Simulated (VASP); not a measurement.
SrCd, 2 atoms in the cell. The structure is cubic, space group Pm-3m (No. 221). Conventional cell: a = 4.003 Å, b = 4.003 Å, c = 4.003 Å, α = 90.00°, β = 90.00°, γ = 90.00°. Sr (site symmetry m-3m) is surrounded by 8 Cd at 3.47 Å. Cd (site symmetry m-3m) is surrounded by 8 Sr at 3.47 Å. 

- Program: VASP 6.6.1
- Task: single point
- Functional: PBE
- Potentials or basis: VASP PAW PBE potentials, release 64 (Sr_sv, Cd)
- Cutoff: 520 eV
- k mesh: 7 × 7 × 7
- Occupations: fermi-dirac, width 0.05 eV
- Spin: no spin polarisation
- Dipole correction: no
- Further INCAR settings: ALGO = Fast; EDIFF = 1e-06; NBANDS = 18

Potentials or basis: VASP PAW PBE potentials, release 64 (Sr_sv, Cd).

Run with:

```console
$ cat potpaw_PBE.64/Sr_sv/POTCAR potpaw_PBE.64/Cd/POTCAR > POTCAR
$ mpirun -np 1 vasp_std > vasp.out
```

Hardware: 1 thread of AMD EPYC 9R45 96-Core Processor (Zen 5) (shared host).

Q: How long does it take, and how much memory?

A: Wall time 13 s on 1 thread of AMD EPYC 9R45 96-Core Processor (Zen 5), on a shared host, peak memory 0.14 GiB. Counts: scf iterations 14, k points 20.
